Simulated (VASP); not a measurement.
# CrPbO3 (Pm-3m) in VASP: a series of runs

The runs below take CrPbO3 through single point, with PBEsol+U.

Program: VASP 6.6.1. These are calculated values, not measurements. Logs are shortened: lines on timing, memory, paths and dates and some standing lists are left out, and cuts for length are marked.

## Step 1: The cell of the first run

It takes space group Pm-3m (No. 221, cubic). The conventional cell has a = 3.917 Å, b = 3.917 Å, c = 3.917 Å, α = 90.00°, β = 90.00°, γ = 90.00°. Cr (site symmetry m-3m) has 6 O at 1.96 Å within 2.6 Å. Within 3.7 Å of Pb (site symmetry m-3m) lie 12 O at 2.77 Å and 8 Cr at 3.39 Å. Within 2.6 Å of O (site symmetry 4/mmm) lie 2 Cr at 1.96 Å.

## Step 2: Single point, PBEsol+U, collinear spin, ferromagnetic start

The input, INCAR:

```
ALGO = Normal ; EDIFF = 1E-7
ENCUT = 520 ; GGA = PS
ISIF = 2 ; ISMEAR = -1
ISPIN = 2 ; LASPH = T
LCHARG = F ; LDAU = T
LDAUJ = 0 0 0 ; LDAUL = 2 -1 -1
LDAUPRINT = 1 ; LDAUTYPE = 2
LDAUU = 6 0 0 ; LMAXMIX = 4
LORBIT = 11 ; LREAL = F
LWAVE = F ; MAGMOM = 3 0 0 0 0
NBANDS = 34 ; NELM = 150
PREC = Accurate ; SIGMA = 0.05
```

The input, KPOINTS:

```
k-points
0
Gamma
  6 6 6
```

The input, POSCAR:

```
CrPbO3
1.0
    3.9170600000      0.0000000000      0.0000000000
    0.0000000000      3.9170600000      0.0000000000
    0.0000000000      0.0000000000      3.9170600000
Cr Pb O
1 1 3
Direct
    0.0000000000      0.0000000000      0.0000000000
    0.5000000000      0.5000000000      0.5000000000
    0.0000000000      0.0000000000      0.5000000000
    0.0000000000      0.5000000000      0.0000000000
    0.5000000000      0.0000000000      0.0000000000
```

Potentials or basis: VASP PAW PBE potentials, release 64 (Cr_pv, Pb_d, O).

Started as:

```console
> cat potpaw_PBE.64/Cr_pv/POTCAR potpaw_PBE.64/Pb_d/POTCAR potpaw_PBE.64/O/POTCAR > POTCAR
> mpirun -np 1 vasp_std > vasp.out
```

OUTCAR:

```text
EDIFF = 1E-7
   ENCUT = 520
   GGA = PS
   ISIF = 2
   ISMEAR = -1
   ISPIN = 2
   LASPH = T
   LORBIT = 11
   LREAL = F
   NELM = 150
   PREC = Accurate

 ion  position               nearest neighbor table
   1  0.000  0.000  0.000-   3 1.96   4 1.96   5 1.96   3 1.96   4 1.96   5 1.96   2 3.39   2 3.39
                             2 3.39   2 3.39   2 3.39   2 3.39   2 3.39   2 3.39
   2  0.500  0.500  0.500-   3 2.77   4 2.77   5 2.77   4 2.77   5 2.77   3 2.77   5 2.77   5 2.77
                             3 2.77   4 2.77   4 2.77   3 2.77   1 3.39   1 3.39   1 3.39   1 3.39
   3  0.000  0.000  0.500-   1 1.96   1 1.96   2 2.77   2 2.77   2 2.77   2 2.77
   4  0.000  0.500  0.000-   1 1.96   1 1.96   2 2.77   2 2.77   2 2.77   2 2.77
   5  0.500  0.000  0.000-   1 1.96   1 1.96   2 2.77   2 2.77   2 2.77   2 2.77

  LATTYP: Found a simple cubic cell.
 ALAT       =     3.9170600000

  Lattice vectors:

 A1 = (   3.9170600000,   0.0000000000,   0.0000000000)
 A2 = (   0.0000000000,   3.9170600000,   0.0000000000)
 A3 = (   0.0000000000,   0.0000000000,   3.9170600000)

Analysis of symmetry for initial positions (statically):
=====================================================================
 Subroutine PRICEL returns:
 Original cell was already a primitive cell.

 Routine SETGRP: Setting up the symmetry group for a
 simple cubic supercell.

 Subroutine GETGRP returns: Found 48 space group operations
 (whereof 48 operations were pure point group operations)
 out of a pool of 48 trial point group operations.

The static configuration has the point symmetry O_h .

Analysis of symmetry for dynamics (positions and initial velocities):
=====================================================================
 Subroutine PRICEL returns:
 Original cell was already a primitive cell.

 Routine SETGRP: Setting up the symmetry group for a
 simple cubic supercell.

 Subroutine GETGRP returns: Found 48 space group operations
 (whereof 48 operations were pure point group operations)
 out of a pool of 48 trial point group operations.

The dynamic configuration has the point symmetry O_h .

Analysis of structural, dynamic, and magnetic symmetry:
=====================================================================
 Subroutine PRICEL returns:
 Original cell was already a primitive cell.

 Routine SETGRP: Setting up the symmetry group for a
 simple cubic supercell.

 Subroutine GETGRP returns: Found 48 space group operations
 (whereof 48 operations were pure point group operations)
[... 176 lines left out ...]
  o =  0.9091  v =  0.0000  0.9642 -0.0000  0.2653  0.0000  0.0000  0.0000  0.0000  0.0000  0.0000      0.0000  0.0000  0.0000  0.0000  0.0000  0.0000  0.0000  0.0000  0.0000  0.0000

 number of electron      43.9999999 magnetization       2.0379071

 Free energy of the ion-electron system (eV)
  ---------------------------------------------------
  ext. energy  EPLUGINS =         0.00000000
  ---------------------------------------------------
  free energy    TOTEN  =       -33.05163826 eV

  energy without entropy =      -33.03141437  energy(sigma->0) =      -33.04152631

 E-fermi :   5.7775     XC(G=0): -11.9414

 val. band max:        5.7473267416   @ k =   0.5000   0.3333   0.0000
 cond. band min:       5.7907653861   @ k =   0.5000   0.3333   0.3333
 fundamental gap:      0.0434386445
 Fermi energy:         5.7774773085

 spin component 1

 k-point     1 :       0.0000    0.0000    0.0000
  band No.  band energies     occupation
      1     -38.0306      1.00000
      2     -38.0305      1.00000
      3     -38.0305      1.00000
      4     -12.0386      1.00000
      5     -10.5894      1.00000
      6     -10.5894      1.00000
[... 729 lines left out ...]
     33      16.8816      0.00000
     34      21.1489      0.00000
 Fermi energy:         5.7774773085

 spin component 2

 k-point     1 :       0.0000    0.0000    0.0000
  band No.  band energies     occupation
      1     -35.2105      1.00000
      2     -35.2105      1.00000
      3     -35.2104      1.00000
      4     -12.2880      1.00000
      5     -10.8359      1.00000
      6     -10.8359      1.00000
[... 729 lines left out ...]
     33      17.1954      0.00000
     34      21.4407      0.00000

------------------------ aborting loop because EDIFF is reached ----------------------------------------

  FORCE on cell =-STRESS in cart. coord.  units (eV):
  Direction    XX          YY          ZZ          XY          YZ          ZX
  --------------------------------------------------------------------------------------
  -------------------------------------------------------------------------------------
  Total       -1.1989264     -1.1989264     -1.1989264     -0.0000000     -0.0000000      0.0000000
  in kB      -31.9611522    -31.9611522    -31.9611522     -0.0000000     -0.0000000      0.0000000
  external PRESSURE =     -31.9611522 kB  Pullay stress =       0.0000000 kB

 VOLUME and BASIS-vectors are now :
 -----------------------------------------------------------------------------
  energy-cutoff  :      520.00
  volume of cell :       60.10
      direct lattice vectors                 reciprocal lattice vectors
     3.917060000  0.000000000  0.000000000     0.255293511  0.000000000  0.000000000
     0.000000000  3.917060000  0.000000000     0.000000000  0.255293511  0.000000000
     0.000000000  0.000000000  3.917060000     0.000000000  0.000000000  0.255293511

 POSITION                                       TOTAL-FORCE (eV/Angst)
 -----------------------------------------------------------------------------------
      0.00000      0.00000      0.00000         0.000000      0.000000      0.000000
      1.95853      1.95853      1.95853         0.000000      0.000000      0.000000
      0.00000      0.00000      1.95853         0.000000      0.000000      0.000000
      0.00000      1.95853      0.00000         0.000000      0.000000      0.000000
      1.95853      0.00000      0.00000         0.000000      0.000000      0.000000
 -----------------------------------------------------------------------------------
    total drift:                                0.000000     -0.000000      0.000000

  FREE ENERGIE OF THE ION-ELECTRON SYSTEM (eV)
  ---------------------------------------------------
  free  energy   TOTEN  =       -33.0516382613 eV

  energy  without entropy=      -33.0314143656  energy(sigma->0) =      -33.04152631

 total charge

# of ion       s       p       d       tot
------------------------------------------
    1        0.319   6.399   3.943  10.661
    2        1.443   0.383   9.863  11.689
    3        1.567   3.397   0.000   4.964
    4        1.567   3.397   0.000   4.964
    5        1.567   3.397   0.000   4.964
--------------------------------------------------
tot          6.464  16.972  13.806  37.242

 magnetization (x)

# of ion       s       p       d       tot
------------------------------------------
    1        0.011   0.022   2.718   2.752
    2       -0.089   0.021  -0.003  -0.070
    3       -0.005  -0.207   0.000  -0.212
    4       -0.005  -0.207   0.000  -0.212
    5       -0.005  -0.207   0.000  -0.212
--------------------------------------------------
tot         -0.093  -0.577   2.715   2.045
```

It took 2 min on 1 thread of Intel Xeon Platinum 8259CL at 2.50GHz (Skylake/Cascade Lake), shared host; peak memory 0.22 GiB.

Results:

| Item | Value |
| --- | --- |
| Free energy | -33.0516 eV |
| Pressure | -3.2 GPa |
| Band gap on the k mesh | zero (filled and empty bands overlap) |
| Net moment | 2.04 μB per cell |
| Site moments | Cr +2.75; Pb -0.07; O -0.21 μB |
| Valence electrons inside the program's atomic spheres | Cr 10.66; Pb 11.69; O 4.96 |

Eigenvalues of the final occupation matrices:
| site | spin | trace | eigenvalues |
| --- | --- | --- | --- |
| site 1 d | 1 | 3.35 | 0.31 0.31 0.91 0.91 0.91 |
| site 1 d | 2 | 0.63 | 0.06 0.06 0.06 0.23 0.23 |

Caveat: the cell stands under tension; the PAW data sets were made with another functional, which shifts forces and pressure a little; spin-orbit coupling is left out, which moves the levels of the heavy elements; a cell with one magnetic atom can't hold antiferromagnetic order, which such compounds often take. The state reached can hang on the start; a lower one may exist.

## Step 3: Single point, PBEsol+U, collinear spin, ferromagnetic start

The input, INCAR:

```
SYSTEM = CrPbO3
ALGO     = Normal         ! electronic algorithm
EDIFF    = 1E-6           ! SCF threshold, eV
ENCUT    = 520            ! plane-wave cutoff, eV
GGA      = PS             ! functional
ISIF     = 2              ! what is computed and relaxed
ISMEAR   = -1             ! smearing method
ISPIN    = 2              ! spin polarisation
LASPH    = .TRUE.         ! aspherical terms in the spheres
LCHARG   = .FALSE.        ! write CHGCAR
LDAU     = .TRUE.         ! DFT+U
LDAUJ    = 0 0 0        
LDAUL    = 2 -1 -1        ! shell
LDAUPRINT= 1            
LDAUTYPE = 2            
LDAUU    = 8 0 0          ! U, eV
LMAXMIX  = 4              ! l up to which the mixer works
LORBIT   = 11             ! projections on sites
LREAL    = .FALSE.        ! projectors in reciprocal space
LWAVE    = .FALSE.        ! write WAVECAR
MAGMOM   = 3 0 0 0 0      ! initial moments
NBANDS   = 34             ! bands
NELM     = 150            ! most SCF steps
PREC     = Accurate       ! precision mode
SIGMA    = 0.05           ! smearing width, eV
```

The input, KPOINTS:

```
k-points
0
G
  6 6 6
  0 0 0
```

POSCAR is that of step 2.

Potentials or basis: VASP PAW PBE potentials, release 64 (Cr_pv, Pb_d, O).

Started as:

```console
> cat potpaw_PBE.64/Cr_pv/POTCAR potpaw_PBE.64/Pb_d/POTCAR potpaw_PBE.64/O/POTCAR > POTCAR
> mpirun -np 1 vasp_std > vasp.out
```

OUTCAR:

```text
SYSTEM = CrPbO3
   EDIFF = 1E-6
   ENCUT = 520
   GGA = PS
   ISIF = 2
   ISMEAR = -1
   ISPIN = 2
   LASPH = .TRUE.
   LORBIT = 11
   LREAL = .FALSE.
   NELM = 150
   PREC = Accurate

 ion  position               nearest neighbor table
   1  0.000  0.000  0.000-   3 1.96   4 1.96   5 1.96   3 1.96   4 1.96   5 1.96   2 3.39   2 3.39
                             2 3.39   2 3.39   2 3.39   2 3.39   2 3.39   2 3.39
   2  0.500  0.500  0.500-   3 2.77   4 2.77   5 2.77   4 2.77   5 2.77   3 2.77   5 2.77   5 2.77
                             3 2.77   4 2.77   4 2.77   3 2.77   1 3.39   1 3.39   1 3.39   1 3.39
   3  0.000  0.000  0.500-   1 1.96   1 1.96   2 2.77   2 2.77   2 2.77   2 2.77
   4  0.000  0.500  0.000-   1 1.96   1 1.96   2 2.77   2 2.77   2 2.77   2 2.77
   5  0.500  0.000  0.000-   1 1.96   1 1.96   2 2.77   2 2.77   2 2.77   2 2.77

  LATTYP: Found a simple cubic cell.
 ALAT       =     3.9170600000

  Lattice vectors:

 A1 = (   3.9170600000,   0.0000000000,   0.0000000000)
 A2 = (   0.0000000000,   3.9170600000,   0.0000000000)
 A3 = (   0.0000000000,   0.0000000000,   3.9170600000)

Analysis of symmetry for initial positions (statically):
=====================================================================
 Subroutine PRICEL returns:
 Original cell was already a primitive cell.

 Routine SETGRP: Setting up the symmetry group for a
 simple cubic supercell.

 Subroutine GETGRP returns: Found 48 space group operations
 (whereof 48 operations were pure point group operations)
 out of a pool of 48 trial point group operations.

The static configuration has the point symmetry O_h .

Analysis of symmetry for dynamics (positions and initial velocities):
=====================================================================
 Subroutine PRICEL returns:
 Original cell was already a primitive cell.

 Routine SETGRP: Setting up the symmetry group for a
 simple cubic supercell.

 Subroutine GETGRP returns: Found 48 space group operations
 (whereof 48 operations were pure point group operations)
[... 206 lines left out ...]
 fundamental gap:      0.0305440018
 Fermi energy:         5.7353046303

 spin component 1

 k-point     1 :       0.0000    0.0000    0.0000
  band No.  band energies     occupation
      1     -37.9850      1.00000
      2     -37.9849      1.00000
      3     -37.9848      1.00000
      4     -11.9912      1.00000
      5     -10.5268      1.00000
      6     -10.5268      1.00000
[... 729 lines left out ...]
     33      16.8893      0.00000
     34      21.1817      0.00000
 Fermi energy:         5.7353046303

 spin component 2

 k-point     1 :       0.0000    0.0000    0.0000
  band No.  band energies     occupation
      1     -35.0440      1.00000
      2     -35.0440      1.00000
      3     -35.0440      1.00000
      4     -12.2851      1.00000
      5     -10.8070      1.00000
      6     -10.8070      1.00000
[... 729 lines left out ...]
     33      17.2103      0.00000
     34      21.4801      0.00000

------------------------ aborting loop because EDIFF is reached ----------------------------------------

  FORCE on cell =-STRESS in cart. coord.  units (eV):
  Direction    XX          YY          ZZ          XY          YZ          ZX
  --------------------------------------------------------------------------------------
  -------------------------------------------------------------------------------------
  Total        0.0922207      0.0922207      0.0922207      0.0000000      0.0000000     -0.0000000
  in kB        2.4584326      2.4584326      2.4584326      0.0000000      0.0000000     -0.0000000
  external PRESSURE =       2.4584326 kB  Pullay stress =       0.0000000 kB

 VOLUME and BASIS-vectors are now :
 -----------------------------------------------------------------------------
  energy-cutoff  :      520.00
  volume of cell :       60.10
      direct lattice vectors                 reciprocal lattice vectors
     3.917060000  0.000000000  0.000000000     0.255293511  0.000000000  0.000000000
     0.000000000  3.917060000  0.000000000     0.000000000  0.255293511  0.000000000
     0.000000000  0.000000000  3.917060000     0.000000000  0.000000000  0.255293511

 POSITION                                       TOTAL-FORCE (eV/Angst)
 -----------------------------------------------------------------------------------
      0.00000      0.00000      0.00000         0.000000      0.000000      0.000000
      1.95853      1.95853      1.95853         0.000000      0.000000      0.000000
      0.00000      0.00000      1.95853         0.000000      0.000000      0.000000
      0.00000      1.95853      0.00000         0.000000      0.000000      0.000000
      1.95853      0.00000      0.00000         0.000000      0.000000      0.000000
 -----------------------------------------------------------------------------------
    total drift:                                0.000000     -0.000000      0.000000

  FREE ENERGIE OF THE ION-ELECTRON SYSTEM (eV)
  ---------------------------------------------------
  free  energy   TOTEN  =       -31.9515958418 eV

  energy  without entropy=      -31.9326806048  energy(sigma->0) =      -31.94213822

 total charge

# of ion       s       p       d       tot
------------------------------------------
    1        0.320   6.403   3.933  10.657
    2        1.430   0.389   9.864  11.683
    3        1.568   3.400   0.000   4.969
    4        1.568   3.400   0.000   4.969
    5        1.568   3.400   0.000   4.969
--------------------------------------------------
tot          6.456  16.993  13.797  37.246

 magnetization (x)

# of ion       s       p       d       tot
------------------------------------------
    1        0.012   0.024   2.858   2.895
    2       -0.100   0.024  -0.003  -0.079
    3       -0.006  -0.238   0.000  -0.244
    4       -0.006  -0.238   0.000  -0.244
    5       -0.006  -0.238   0.000  -0.244
--------------------------------------------------
tot         -0.106  -0.665   2.855   2.084
```

stdout:

```text
POSCAR found type information on POSCAR CrPbO
 POSCAR found :  3 types and       5 ions
 scaLAPACK will be used
 -----------------------------------------------------------------------------
|                                                                             |
|                                                                             |
|     You enforced a specific xc type in the INCAR file but a different       |
|     I HOPE YOU KNOW WHAT YOU ARE DOING!                                     |
|                                                                             |
 -----------------------------------------------------------------------------

 LDA part: xc-table for (Slater+PW92), standard interpolation
 POSCAR, INCAR and KPOINTS ok, starting setup
 FFT: planning ... GRIDC
 FFT: planning ... GRID_SOFT
 FFT: planning ... GRID
 WAVECAR not read
 entering main loop
```

It took 78 s on 1 thread of Intel Xeon Platinum 8259CL at 2.50GHz (Skylake/Cascade Lake), shared host; peak memory 0.23 GiB.

What came out:

- Free energy: -31.9516 eV
- Pressure: 0.2 GPa
- Net moment: 2.05 μB per cell
- Site moments: Cr +2.90; Pb -0.08; O -0.24 μB
- Valence electrons inside the program's atomic spheres: Cr 10.66; Pb 11.68; O 4.97

Levels at points of the mesh, in eV from the Fermi level:
Spin up:
```tsv
k point	band 20	band 21	band 22	band 23	band 24	band 25	band 26	band 27
(0.00, 0.00, 0.00)	-0.97	-0.97	-0.61	-0.61	-0.61	2.92	2.92	5.60
(0.50, 0.00, 0.00)	-0.55	-0.55	-0.50	-0.50	0.53	2.92	3.05	4.84
(0.50, 0.50, 0.00)	-2.27	-0.16	-0.16	0.26	0.64	3.68	5.27	5.52
(0.50, 0.50, 0.50)	-1.53	-1.53	0.21	0.21	0.21	5.60	6.62	6.62
```
Spin down:
```
           k point  band 17  band 18  band 19  band 20  band 21  band 22  band 23  band 24  band 25  band 26
(0.00, 0.00, 0.00)    -1.40    -1.40    -0.97    -0.97    -0.97     5.36     5.36     5.40     5.40     5.40
(0.50, 0.00, 0.00)    -2.61    -1.63    -0.91    -0.91     0.16     3.05     5.36     5.42     6.11     6.11
(0.50, 0.50, 0.00)    -2.41    -2.04    -2.04    -0.86    -0.24     5.26     5.32     5.32     5.94     6.65
(0.50, 0.50, 0.50)    -3.17    -3.17    -0.29    -0.29    -0.29     6.68     6.68     6.68     7.45     7.45
```

Eigenvalues of the final occupation matrices:
```tsv
site	spin	trace	eigenvalues
site 1 d	1	3.42	0.29 0.29 0.95 0.95 0.95
site 1 d	2	0.55	0.05 0.05 0.05 0.21 0.21
```

Caveat: the PAW data sets were made with another functional, which shifts forces and pressure a little; spin-orbit coupling is left out, which moves the levels of the heavy elements; a cell with one magnetic atom can't hold antiferromagnetic order, which such compounds often take. The state reached can hang on the start; a lower one may exist.

The gap in the log of VASP goes by the Fermi energy; the results here count the filled bands.